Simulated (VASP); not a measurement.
# LaTl3 (Pm-3m) in VASP: notebook, part 2 of 2

VASP 6.6.1. Earlier steps stand in the parts before.

### 4 Single point, r2SCAN

This run uses another cell than the first one, of 28.20 Å³/atom, 1.043 times its volume.

POSCAR reads:

```
LaTl3
1.0
    4.8319212800      0.0000000000      0.0000000000
    0.0000000000      4.8319212800      0.0000000000
    0.0000000000      0.0000000000      4.8319212800
La Tl
1 3
Direct
    0.0000000000      0.0000000000      0.0000000000
    0.0000000000      0.5000000000      0.5000000000
    0.5000000000      0.0000000000      0.5000000000
    0.5000000000      0.5000000000      0.0000000000
```

INCAR.step1 reads:

```
PREC     = Accurate       # precision mode
ENCUT    = 520            # plane-wave cutoff, eV
ISMEAR   = -1             # smearing method
SIGMA    = 0.1            # smearing width, eV
LREAL    = F              # projectors in reciprocal space
LASPH    = T              # aspherical terms in the spheres
NELM     = 80             # most SCF steps
NBANDS   = 33             # bands
GGA      = PE             # functional
ALGO     = Normal         # electronic algorithm
EDIFF    = 1E-4           # SCF threshold, eV
LWAVE    = T              # write WAVECAR
LCHARG   = F              # write CHGCAR
```

INCAR.step2 reads:

```
PREC     = Accurate       # precision mode
ENCUT    = 520            # plane-wave cutoff, eV
EDIFF    = 1E-6           # SCF threshold, eV
ISMEAR   = -1             # smearing method
SIGMA    = 0.1            # smearing width, eV
LREAL    = F              # projectors in reciprocal space
LASPH    = T              # aspherical terms in the spheres
NELM     = 80             # most SCF steps
ALGO     = Normal         # electronic algorithm
ISIF     = 2              # what is computed and relaxed
LWAVE    = F              # write WAVECAR
LCHARG   = T              # write CHGCAR
METAGGA  = R2SCAN         # meta-GGA
LMIXTAU  = T            
LELF     = T              # ELF
LVHAR    = T            
NBANDS   = 33             # bands
ISTART   = 1
```

KPOINTS reads:

```
Automatic mesh
0
Gamma
  7 7 7
```

Potentials or basis: VASP PAW PBE potentials, release 64 (La, Tl_d).

Started as:

```bash
> cat potpaw_PBE.64/La/POTCAR potpaw_PBE.64/Tl_d/POTCAR > POTCAR
> cp INCAR.step1 INCAR
> mpirun -np 1 vasp_std > vasp.out
> cp INCAR.step2 INCAR
> mpirun -np 1 vasp_std > vasp.out
```

OUTCAR:

```text
PREC = Accurate
   ENCUT = 520
   EDIFF = 1E-6
   ISMEAR = -1
   LREAL = F
   LASPH = T
   NELM = 80
   ISIF = 2
   METAGGA = R2SCAN
   ISTART = 1

 ion  position               nearest neighbor table
   1  0.000  0.000  0.000-   2 3.42   3 3.42   4 3.42   2 3.42   3 3.42   2 3.42   4 3.42   2 3.42
                             3 3.42   4 3.42   3 3.42   4 3.42
   2  0.000  0.500  0.500-   1 3.42   3 3.42   4 3.42   1 3.42   4 3.42   1 3.42   3 3.42   1 3.42
                             3 3.42   4 3.42   4 3.42   3 3.42
   3  0.500  0.000  0.500-   1 3.42   2 3.42   4 3.42   1 3.42   4 3.42   2 3.42   4 3.42   4 3.42
                             1 3.42   2 3.42   1 3.42   2 3.42
   4  0.500  0.500  0.000-   1 3.42   2 3.42   3 3.42   2 3.42   3 3.42   1 3.42   3 3.42   3 3.42
                             1 3.42   2 3.42   2 3.42   1 3.42

  LATTYP: Found a simple cubic cell.
 ALAT       =     4.8319212800

  Lattice vectors:

 A1 = (   4.8319212800,   0.0000000000,   0.0000000000)
 A2 = (   0.0000000000,   4.8319212800,   0.0000000000)
 A3 = (   0.0000000000,   0.0000000000,   4.8319212800)

Analysis of symmetry for initial positions (statically):
=====================================================================
 Subroutine PRICEL returns:
 Original cell was already a primitive cell.

 Routine SETGRP: Setting up the symmetry group for a
 simple cubic supercell.

 Subroutine GETGRP returns: Found 48 space group operations
 (whereof 48 operations were pure point group operations)
 out of a pool of 48 trial point group operations.

The static configuration has the point symmetry O_h .

Analysis of symmetry for dynamics (positions and initial velocities):
=====================================================================
 Subroutine PRICEL returns:
 Original cell was already a primitive cell.

 Routine SETGRP: Setting up the symmetry group for a
 simple cubic supercell.
[... 120 lines left out ...]
   EFERMI_NEDOS =   21; number of points for ismear=-14 and -15
   IALGO  =     38    algorithm
   IMIX   =      4    mixing-type and parameters
     AMIX     =   0.40;   BMIX     =  1.00
     AMIX_MAG =   1.60;   BMIX_MAG =  1.00
  volume/ion in A,a.u.               =      28.20       190.33
  Fermi-wavevector in a.u.,A,eV,Ry     =   1.248183  2.358724 21.197349  1.557961
  Thomas-Fermi vector in A             =   2.382281
   LORBIT       =      0    0 simple, 1 ext, 2 COOP (PROOUT), +10 PAW based schemes
   METAGGA = R2SCAN    functional components
   LHFCALC =     F    Hartree Fock is set to
   AEXX    =    0.0000 exact exchange contribution
   IVDW    =     0    specifies the selected vdW correction
   LEPSILON=     F    determine dielectric tensor
   LRPA    =     F    only Hartree local field effects (RPA)
 non-spin polarized calculation
  energy-cutoff  :      520.00
  volume of cell :      112.81
 maximum number of plane-waves:      3067
 NGX is ok and might be reduce to    36
   NGX = 17   NGY = 17   NGZ = 17

 number of electron      50.0000025 magnetization

 Free energy of the ion-electron system (eV)
  ---------------------------------------------------
  ext. energy  EPLUGINS =         0.00000000
  ---------------------------------------------------
  free energy    TOTEN  =      -191.02943656 eV

  energy without entropy =     -190.95596195  energy(sigma->0) =     -190.99269926

 E-fermi :   7.7887     XC(G=0): -11.1589

 val. band max:        7.6705825875   @ k =   0.4286   0.2857   0.2857
 cond. band min:       7.7972260657   @ k =   0.2857   0.0000   0.0000
 fundamental gap:      0.1266434782
 Fermi energy:         7.7886640106

 k-point     1 :       0.0000    0.0000    0.0000
  band No.  band energies     occupation
      1     -26.3264      2.00000
      2      -9.6383      2.00000
      3      -9.6383      2.00000
      4      -9.6383      2.00000
      5      -4.5933      2.00000
      6      -4.5933      2.00000
[... 709 lines left out ...]
     32       9.9678      0.00000
     33      10.1014      0.00000

------------------------ aborting loop because EDIFF is reached ----------------------------------------

  FORCE on cell =-STRESS in cart. coord.  units (eV):
  Direction    XX          YY          ZZ          XY          YZ          ZX
  --------------------------------------------------------------------------------------
  -------------------------------------------------------------------------------------
  Total        0.6903023      0.6903023      0.6903023     -0.0000000     -0.0000000      0.0000000
  in kB        9.8037071      9.8037071      9.8037071     -0.0000000     -0.0000000      0.0000000
  external PRESSURE =       9.8037071 kB  Pullay stress =       0.0000000 kB

 VOLUME and BASIS-vectors are now :
 -----------------------------------------------------------------------------
  energy-cutoff  :      520.00
  volume of cell :      112.81
      direct lattice vectors                 reciprocal lattice vectors
     4.831921280  0.000000000  0.000000000     0.206957014  0.000000000  0.000000000
     0.000000000  4.831921280  0.000000000     0.000000000  0.206957014  0.000000000
     0.000000000  0.000000000  4.831921280     0.000000000  0.000000000  0.206957014

 POSITION                                       TOTAL-FORCE (eV/Angst)
 -----------------------------------------------------------------------------------
      0.00000      0.00000      0.00000         0.000000      0.000000      0.000000
      0.00000      2.41596      2.41596         0.000000      0.000000      0.000000
      2.41596      0.00000      2.41596         0.000000      0.000000      0.000000
      2.41596      2.41596      0.00000         0.000000      0.000000      0.000000
 -----------------------------------------------------------------------------------
    total drift:                               -0.000000     -0.000000      0.000000

  FREE ENERGIE OF THE ION-ELECTRON SYSTEM (eV)
  ---------------------------------------------------
  free  energy   TOTEN  =      -191.0294365622 eV

  energy  without entropy=     -190.9559619493  energy(sigma->0) =     -190.99269926
```

Wall time 11 min (1 thread of Oxide Virtual Turin-like, shared host); peak memory 0.23 GiB.

What came out:

- Free energy: -191.0294 eV
- Pressure: 1.0 GPa
- Band gap on the k mesh: zero (band 25 reaches 7.91 eV, above the bottom of band 26 at 6.36 eV)

Levels at points of the mesh, in eV from the Fermi level:
| k point | band 22 | band 23 | band 24 | band 25 | band 26 | band 27 | band 28 | band 29 |
| --- | --- | --- | --- | --- | --- | --- | --- | --- |
| (0.00, 0.00, 0.00) | -4.35 | -1.05 | -1.05 | -1.05 | 1.64 | 1.64 | 1.64 | 2.18 |

Caveat: the PAW data sets were made with another functional, which shifts forces and pressure a little; spin-orbit coupling is left out, which moves the levels of the heavy elements.

### 5 Single point, r2SCAN

This run uses another cell than the first one, of 28.78 Å³/atom, 1.064 times its volume.

POSCAR reads:

```
LaTl3
1.0
    4.8645703915      0.0000000000      0.0000000000
    0.0000000000      4.8645703915      0.0000000000
    0.0000000000      0.0000000000      4.8645703915
La Tl
1 3
Direct
    0.0000000000      0.0000000000      0.0000000000
    0.0000000000      0.5000000000      0.5000000000
    0.5000000000      0.0000000000      0.5000000000
    0.5000000000      0.5000000000      0.0000000000
```

INCAR.step1 reads:

```
PREC = Accurate
ENCUT = 520
ISMEAR = -1
SIGMA = 0.1
LREAL = False
LASPH = True
NELM = 80
NBANDS = 33
GGA = PE
ALGO = Normal
EDIFF = 1E-4
LWAVE = True
LCHARG = False
```

INCAR.step2 reads:

```
PREC = Accurate
ENCUT = 520
EDIFF = 1E-7
ISMEAR = -1
SIGMA = 0.1
LREAL = False
LASPH = True
NELM = 80
ALGO = Normal
ISIF = 2
LWAVE = False
LCHARG = False
METAGGA = R2SCAN
LMIXTAU = True
NBANDS = 33
ISTART = 1
```

KPOINTS is that of step 4.

Started as:

```bash
> cat potpaw_PBE.64/La/POTCAR potpaw_PBE.64/Tl_d/POTCAR > POTCAR
> cp INCAR.step1 INCAR
> mpirun -np 1 vasp_std > vasp.out
> cp INCAR.step2 INCAR
> mpirun -np 1 vasp_std > vasp.out
```

Run time: 9 min. Hardware: 1 thread of Oxide Virtual Turin-like, shared host; peak memory 0.22 GiB.

Results (log left out):

* Free energy: -191.0366 eV
* Pressure: -0.1 GPa
* Band gap on the k mesh: zero (band 25 reaches 7.69 eV, above the bottom of band 26 at 6.15 eV)

Levels at points of the mesh, in eV from the Fermi level:
```
           k point  band 22  band 23  band 24  band 25  band 26  band 27  band 28  band 29
(0.00, 0.00, 0.00)    -4.37    -1.02    -1.02    -1.02     1.60     1.60     1.60     2.11
```

Caveat: the PAW data sets were made with another functional, which shifts forces and pressure a little; spin-orbit coupling is left out, which moves the levels of the heavy elements.

### 6 The runs side by side

| cell | gap on the mesh (eV) | pressure (GPa) |
| --- | --- | --- |
| a = 4.765 Å, 4 atoms | none | 3.4 |
| a = 4.799 Å, 4 atoms | none | 2.2 |
| a = 4.832 Å, 4 atoms | none | 1.0 |
| a = 4.865 Å, 4 atoms | none | -0.1 |

Alike in all rows: task single point; level r2SCAN; potentials or basis VASP PAW PBE potentials, release 64 (La, Tl_d); no spin polarisation; k mesh 7 × 7 × 7; cutoff (eV) 520; smearing fermi-dirac 0.1 eV.

Caveats: the PAW data sets were made with another functional, which shifts forces and pressure a little; spin-orbit coupling is left out, which moves the levels of the heavy elements.

Absolute energies hang on the potentials; compare differences alone.
